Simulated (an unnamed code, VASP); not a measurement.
**CeC: VASP beside the unnamed code**

```
Ce C
1.0
     0.00000    2.61326    2.61326
     2.61326    0.00000    2.61326
     2.61326    2.61326    0.00000
Ce C
1 1
Direct
  0.00000 0.00000 0.00000
  0.50000 0.50000 0.50000
```

Change from the starting cell: volume scaled by 1.02.

Alike in both runs: task single point; functional PBEsol; k mesh 12 × 12 × 12; occupations fermi-dirac, width 0.03 eV; no spin polarisation.

|  | VASP | unnamed code |
| --- | --- | --- |
| version | VASP 6.6.1 | unnamed code |
| potentials or method | VASP PAW PBE potentials, release 64 (Ce, C), cutoff 520 eV | all-electron LAPW, scalar-relativistic |

```csv
,VASP,unnamed code,unnamed code less VASP
pressure (GPa),-6.6,-6.5,+0.07
```

The unnamed code ran all-electron here, so the differences hold the error of VASP's frozen core and of both bases.

Caveats: the PAW data sets were made with another functional, which shifts forces and pressure a little (VASP); without U or exact exchange the f levels are misplaced, which can close gaps and shift moments and volumes. Spin polarisation is off, so any magnetic state and its effect on volume and gap are missing. The runs have no spin-orbit coupling, so splittings on Ce are missing.
